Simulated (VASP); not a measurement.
# CuAgSO (R3m) in VASP: notebook, part 2 of 2

VASP 6.6.1.

## 3. Relaxation of cell and atoms, PBEsol

This run uses another cell than the first one, of 15.86 Å³/atom, 1.119 times its volume.

Input file INCAR:

```
SYSTEM = CuAgSO
ALGO = Normal
EDIFF = 1E-6
EDIFFG = -0.02
ENCUT = 600
GGA = PS
IBRION = 2
ISIF = 3
ISMEAR = -1
LASPH = .TRUE.
LCHARG = .FALSE.
LREAL = .FALSE.
LWAVE = .FALSE.
NELM = 100
NSW = 70
PREC = Accurate
SIGMA = 0.05
```

Input file KPOINTS:

```
k-points
0
G
  8 8 8
  0 0 0
```

Input file POSCAR:

```
CuAgSO
1.0
    1.6499569100      0.9526030700      6.7284588400
   -1.6499569100      0.9526030700      6.7284588400
    0.0000000000     -1.9052061300      6.7284588400
Ag Cu S O
1 1 1 1
Direct
    0.0000000000      0.0000000000      0.0000000000
    0.5000000000      0.5000000000      0.5000000000
    0.8888000000      0.8888000000      0.8888000000
    0.1112000000      0.1112000000      0.1112000000
```

Potentials or basis: VASP PAW PBE potentials, release 64 (Ag, Cu, S, O).

Launch:

```bash
> cat potpaw_PBE.64/Ag/POTCAR potpaw_PBE.64/Cu/POTCAR potpaw_PBE.64/S/POTCAR potpaw_PBE.64/O/POTCAR > POTCAR
> mpirun -np 1 vasp_std > vasp.out
```

OUTCAR:

```text
SYSTEM = CuAgSO
   EDIFF = 1E-6
   EDIFFG = -0.02
   ENCUT = 600
   GGA = PS
   IBRION = 2
   ISIF = 3
   ISMEAR = -1
   LASPH = .TRUE.
   LREAL = .FALSE.
   NELM = 100
   NSW = 70
   PREC = Accurate

 ion  position               nearest neighbor table
   1  0.000  0.000  0.000-   3 2.24   4 2.24
   2  0.500  0.500  0.500-   4 2.21   4 2.21   3 2.21   3 2.21   4 2.21   3 2.21
   3  0.889  0.889  0.889-   2 2.21   2 2.21   2 2.21   1 2.24
   4  0.111  0.111  0.111-   2 2.21   2 2.21   2 2.21   1 2.24

  LATTYP: Found a trigonal (rhomboedric) cell.
 ALAT       =     6.9929942639
 COS(alpha) =     0.8886606051

  Lattice vectors:

 A1 = (   1.6499569100,   0.9526030700,   6.7284588400)
 A2 = (  -1.6499569100,   0.9526030700,   6.7284588400)
 A3 = (   0.0000000000,  -1.9052061300,   6.7284588400)

Analysis of symmetry for initial positions (statically):
=====================================================================
 Subroutine PRICEL returns:
 Original cell was already a primitive cell.

 Routine SETGRP: Setting up the symmetry group for a
 trigonal (rhombohedral) supercell.

 Subroutine GETGRP returns: Found  6 space group operations
 (whereof  6 operations were pure point group operations)
 out of a pool of 12 trial point group operations.

The static configuration has the point symmetry C_3v.

Analysis of symmetry for dynamics (positions and initial velocities):
=====================================================================
 Subroutine PRICEL returns:
 Original cell was already a primitive cell.

 Routine SETGRP: Setting up the symmetry group for a
 trigonal (rhombohedral) supercell.

 Subroutine GETGRP returns: Found  6 space group operations
 (whereof  6 operations were pure point group operations)
 out of a pool of 12 trial point group operations.

The dynamic configuration has the point symmetry C_3v.

 Subroutine INISYM returns: Found  6 space group operations
 (whereof  6 operations are pure point group operations),
 and found     1 'primitive' translations

----------------------------------------------------------------------------------------

                                     Primitive cell

  volume of cell :      63.4529

  direct lattice vectors                    reciprocal lattice vectors
     1.649956910  0.952603070  6.728458840     0.303038217  0.174959196  0.049540815
    -1.649956910  0.952603070  6.728458840    -0.303038217  0.174959196  0.049540815
     0.000000000 -1.905206130  6.728458840     0.000000000 -0.349918392  0.049540815

  length of vectors
     6.992994264  6.992994264  6.992994263     0.353407942  0.353407942  0.353407942

  position of ions in fractional coordinates (direct lattice)
     0.000000000  0.000000000  0.000000000
     0.500000000  0.500000000  0.500000000
     0.888800000  0.888800000  0.888800000
     0.111200000  0.111200000  0.111200000

  ion indices of the primitive-cell ions
   primitive index   ion index
                 1           1
                 2           2
                 3           3
[... 56 lines left out ...]
   number of dos      NEDOS =    301   number of ions     NIONS =      4
   total plane-waves  NPLWV = 175616
   dimension x,y,z NGX =    56 NGY =   56 NGZ =   56
   dimension x,y,z NGXF=   112 NGYF=  112 NGZF=  112
   ions per type =               1   1   1   1
   NGX,Y,Z   is equivalent  to a cutoff of  13.31, 13.31, 13.31 a.u.
   NGXF,Y,Z  is equivalent  to a cutoff of  26.63, 26.63, 26.63 a.u.
 SYSTEM =  CuAgSO
   PREC   = accura    normal or accurate (medium, high low for compatibility)
   ISTART =      0    job   : 0-new  1-cont  2-samecut
   ICHARG =      2    charge: 1-file 2-atom 10-const
   ISPIN  =      1    spin polarized calculation?
   LNONCOLLINEAR =      F non collinear calculations
   LSORBIT =      F    spin-orbit coupling
   LASPH  =      T    aspherical Exc in radial PAW
   ENCUT  =  600.0 eV  44.10 Ry    6.64 a.u.  13.97 13.97 13.97*2*pi/ulx,y,z
   NELM   =    100;   NELMIN=  2; NELMDL= -5     # of ELM steps
   EDIFF  = 0.1E-05   stopping-criterion for ELM
   LREAL  =      F    real-space projection
   EDIFFG = -.2E-01   stopping-criterion for IOM
   NSW    =     70    number of steps for IOM
   IBRION =      2    ionic relax: 0-MD 1-quasi-New 2-CG
   NFREE  =      1    steps in history (QN), initial steepest desc. (CG)
   ISIF   =      3    stress and relaxation
   ISYM   =      2    0-nonsym 1-usesym 2-fastsym
   POTIM  = 0.5000    time-step for ionic-motion
   TEBEG  =    0.0;   TEEND  =   0.0 temperature during run
   PSTRESS=    0.0 pullay stress
   NELECT =      34.0000    total number of electrons
   NUPDOWN=      -1.0000    fix difference up-down
   EMIN   =  10.00;   EMAX   =-10.00  energy-range for DOS
   EFERMI =   0.00;   METHOD = LEGACY
   ISMEAR =    -1;   SIGMA  =   0.05  broadening in eV -4-tet -1-fermi 0-gaus
   EFERMI_NEDOS =   21; number of points for ismear=-14 and -15
   IALGO  =     38    algorithm
   IMIX   =      4    mixing-type and parameters
     AMIX     =   0.40;   BMIX     =  1.00
     AMIX_MAG =   1.60;   BMIX_MAG =  1.00
  volume/ion in A,a.u.               =      15.86       107.05
  Fermi-wavevector in a.u.,A,eV,Ry     =   1.329691  2.512751 24.056156  1.768078
  Thomas-Fermi vector in A             =   2.458834
   LORBIT       =      0    0 simple, 1 ext, 2 COOP (PROOUT), +10 PAW based schemes
   GGA     = PS    functional components
   LHFCALC =     F    Hartree Fock is set to
   AEXX    =    0.0000 exact exchange contribution
   IVDW    =     0    specifies the selected vdW correction
   LEPSILON=     F    determine dielectric tensor
   LRPA    =     F    only Hartree local field effects (RPA)
 conjugate gradient relaxation of ions
 non-spin polarized calculation
  energy-cutoff  :      600.00
  volume of cell :       63.45
 maximum number of plane-waves:      2157
   NGX = 27   NGY = 27   NGZ = 27

--------------------------------------- Ionic step        1  -------------------------------------------

 number of electron      33.9999994 magnetization

 Free energy of the ion-electron system (eV)
  ---------------------------------------------------
  ext. energy  EPLUGINS =         0.00000000
  ---------------------------------------------------
  free energy    TOTEN  =       -17.24362709 eV

  energy without entropy =      -17.21791722  energy(sigma->0) =      -17.23077216

------------------------ aborting loop because EDIFF is reached ----------------------------------------

  FORCE on cell =-STRESS in cart. coord.  units (eV):
  Direction    XX          YY          ZZ          XY          YZ          ZX
  --------------------------------------------------------------------------------------
  -------------------------------------------------------------------------------------
  Total       -1.7110388     -1.7110388     -3.0375442      0.0000000     -0.0000000      0.0000000
  in kB      -43.2035090    -43.2035091    -76.6975965      0.0000000     -0.0000000      0.0000000
  external PRESSURE =     -54.3682049 kB  Pullay stress =       0.0000000 kB
[... 95 lines left out ...]
  FREE ENERGIE OF THE ION-ELECTRON SYSTEM (eV)
  ---------------------------------------------------
  free  energy   TOTEN  =       -17.7234170449 eV

  energy  without entropy=      -17.7028917879  energy(sigma->0) =      -17.71315442

[... ionic steps 4 to 9 ...]

--------------------------------------- Ionic step       10  -------------------------------------------

 number of electron      34.0000003 magnetization

------------------------ aborting loop because EDIFF is reached ----------------------------------------
[... 71 lines left out ...]
--------------------------------------- Ionic step       12  -------------------------------------------

 number of electron      34.0000003 magnetization

 Free energy of the ion-electron system (eV)
  ---------------------------------------------------
  ext. energy  EPLUGINS =         0.00000000
  ---------------------------------------------------
  free energy    TOTEN  =       -17.85832935 eV

  energy without entropy =      -17.83836465  energy(sigma->0) =      -17.84834700

 E-fermi :   6.0170     XC(G=0): -11.4792

 val. band max:        6.0159965101   @ k =  -0.3750   0.1250   0.0000
 cond. band min:       6.0188645818   @ k =   0.5000   0.2500   0.0000
 fundamental gap:      0.0028680717
 Fermi energy:         6.0170233160

 k-point     1 :       0.0000    0.0000    0.0000
  band No.  band energies     occupation
      1     -12.3506      2.00000
      2      -8.5720      2.00000
      3      -1.5943      2.00000
      4       0.8314      2.00000
      5       1.0424      2.00000
      6       1.0424      2.00000
[... 565 lines left out ...]
     20      12.6255      0.00000
     21      13.5096      0.00000

 [... further k-points ...]
[... 5 lines left out ...]
  --------------------------------------------------------------------------------------
  -------------------------------------------------------------------------------------
  Total       -0.0084128     -0.0084128      0.0185889      0.0000000      0.0000000      0.0000000
  in kB       -0.2375050     -0.2375050      0.5247892      0.0000000      0.0000000      0.0000000
  external PRESSURE =       0.0165931 kB  Pullay stress =       0.0000000 kB
[... 19 lines left out ...]
  FREE ENERGIE OF THE ION-ELECTRON SYSTEM (eV)
  ---------------------------------------------------
  free  energy   TOTEN  =       -17.8583293461 eV

  energy  without entropy=      -17.8383646532  energy(sigma->0) =      -17.84834700

 reached required accuracy - stopping structural energy minimisation
```

OSZICAR:

```text
N       E                     dE             d eps       ncg     rms          rms(c)
DAV:   1     0.301256979686E+03    0.30126E+03   -0.17764E+04  2746   0.212E+03
[... 131 lines left out ...]
DAV:   1    -0.178584499656E+02   -0.17513E-03   -0.32121E-02  4095   0.163E+00    0.107E-01
DAV:   2    -0.178584874799E+02   -0.37514E-04   -0.15288E-03  3918   0.129E+00    0.931E-02
DAV:   3    -0.178583463542E+02    0.14113E-03   -0.56595E-04  3459   0.109E+00    0.493E-02
DAV:   4    -0.178583324690E+02    0.13885E-04   -0.60226E-05  4281   0.276E-01    0.224E-02
DAV:   5    -0.178583305298E+02    0.19393E-05   -0.96158E-06  4139   0.835E-02    0.164E-02
DAV:   6    -0.178583292457E+02    0.12840E-05   -0.40100E-06  2188   0.993E-02    0.295E-03
DAV:   7    -0.178583293461E+02   -0.10041E-06   -0.10168E-06  1385   0.149E-02
  12 F= -.17858329E+02 E0= -.17848347E+02  d E =-.546440E-04
```

It took 27 min on 1 thread of Intel Xeon 6975P-C (Granite Rapids), shared host; peak memory 0.61 GiB.

What came out:

| Property | Result |
| --- | --- |
| Free energy | -17.8583 eV |
| Relaxed volume | 14.19 Å³/atom |
| Relaxed cell | a = 6.934 Å, b = 6.934 Å, c = 6.934 Å, α = 26.08°, β = 26.08°, γ = 26.08° |
| Space group after relaxing (to 0.05 Å) | R3m (No. 160) |
| Energy gained by relaxing | 153.7 meV/atom |
| Ionic steps | 12 |
| Pressure after relaxing | 0.0 GPa |
| Largest force after relaxing | 0.009 eV/Å |
| Band gap on the k mesh | zero (band 17 reaches 7.26 eV, above the bottom of band 18 at 5.85 eV) |

Forces in eV/Å, atoms in the order of the input:
```
Ag   0.000  0.000 -0.003
Cu   0.000  0.000 -0.006
S    0.000  0.000  0.001
O    0.000  0.000  0.009
```

Stress tensor (GPa, compression positive):
```
-0.02  0.00  0.00
 0.00 -0.02  0.00
 0.00  0.00  0.05
```

The path:
```tsv
step	energy change (eV)	largest force (eV/Å)	pressure (GPa)	volume (Å³)
1	0.0000	2.2457	-5.44	63.45
2	-0.4511	1.4144	0.72	58.63
3	-0.4798	1.0558	3.65	57.19
4	-0.5828	0.3626	-1.06	58.28
5	-0.5839	0.3366	-0.78	58.18
6	-0.6034	0.3122	-0.57	57.61
7	-0.6067	0.4167	-0.42	57.24
8	-0.6142	0.0681	0.45	56.54
9	-0.6143	0.0530	0.41	56.60
10	-0.6145	0.0348	-0.29	56.92
11	-0.6146	0.0340	-0.07	56.78
12	-0.6147	0.0087	0.00	56.75
```

Final structure:
```cif
data_structure
_symmetry_space_group_name_H-M 'P 1'
_symmetry_Int_Tables_number 1
_cell_length_a 6.9339
_cell_length_b 6.9339
_cell_length_c 6.9339
_cell_angle_alpha 26.078
_cell_angle_beta 26.078
_cell_angle_gamma 26.078
_cell_volume 56.75
loop_
_atom_site_label
_atom_site_type_symbol
_atom_site_fract_x
_atom_site_fract_y
_atom_site_fract_z
_atom_site_occupancy
Ag1 Ag 0.00813 0.00813 0.00813 1
Cu1 Cu 0.48899 0.48899 0.48899 1
S1 S 0.89278 0.89278 0.89278 1
O1 O 0.11011 0.11011 0.11011 1
```

Caveat: the PAW data sets were made with another functional, which shifts forces and pressure a little; semilocal functionals often make such compounds metallic where correlation or magnetic order opens a gap, which also shifts bond lengths. With open d or f shells a metallic result of PBEsol can be an artefact of self-interaction; +U or a hybrid may open a gap.
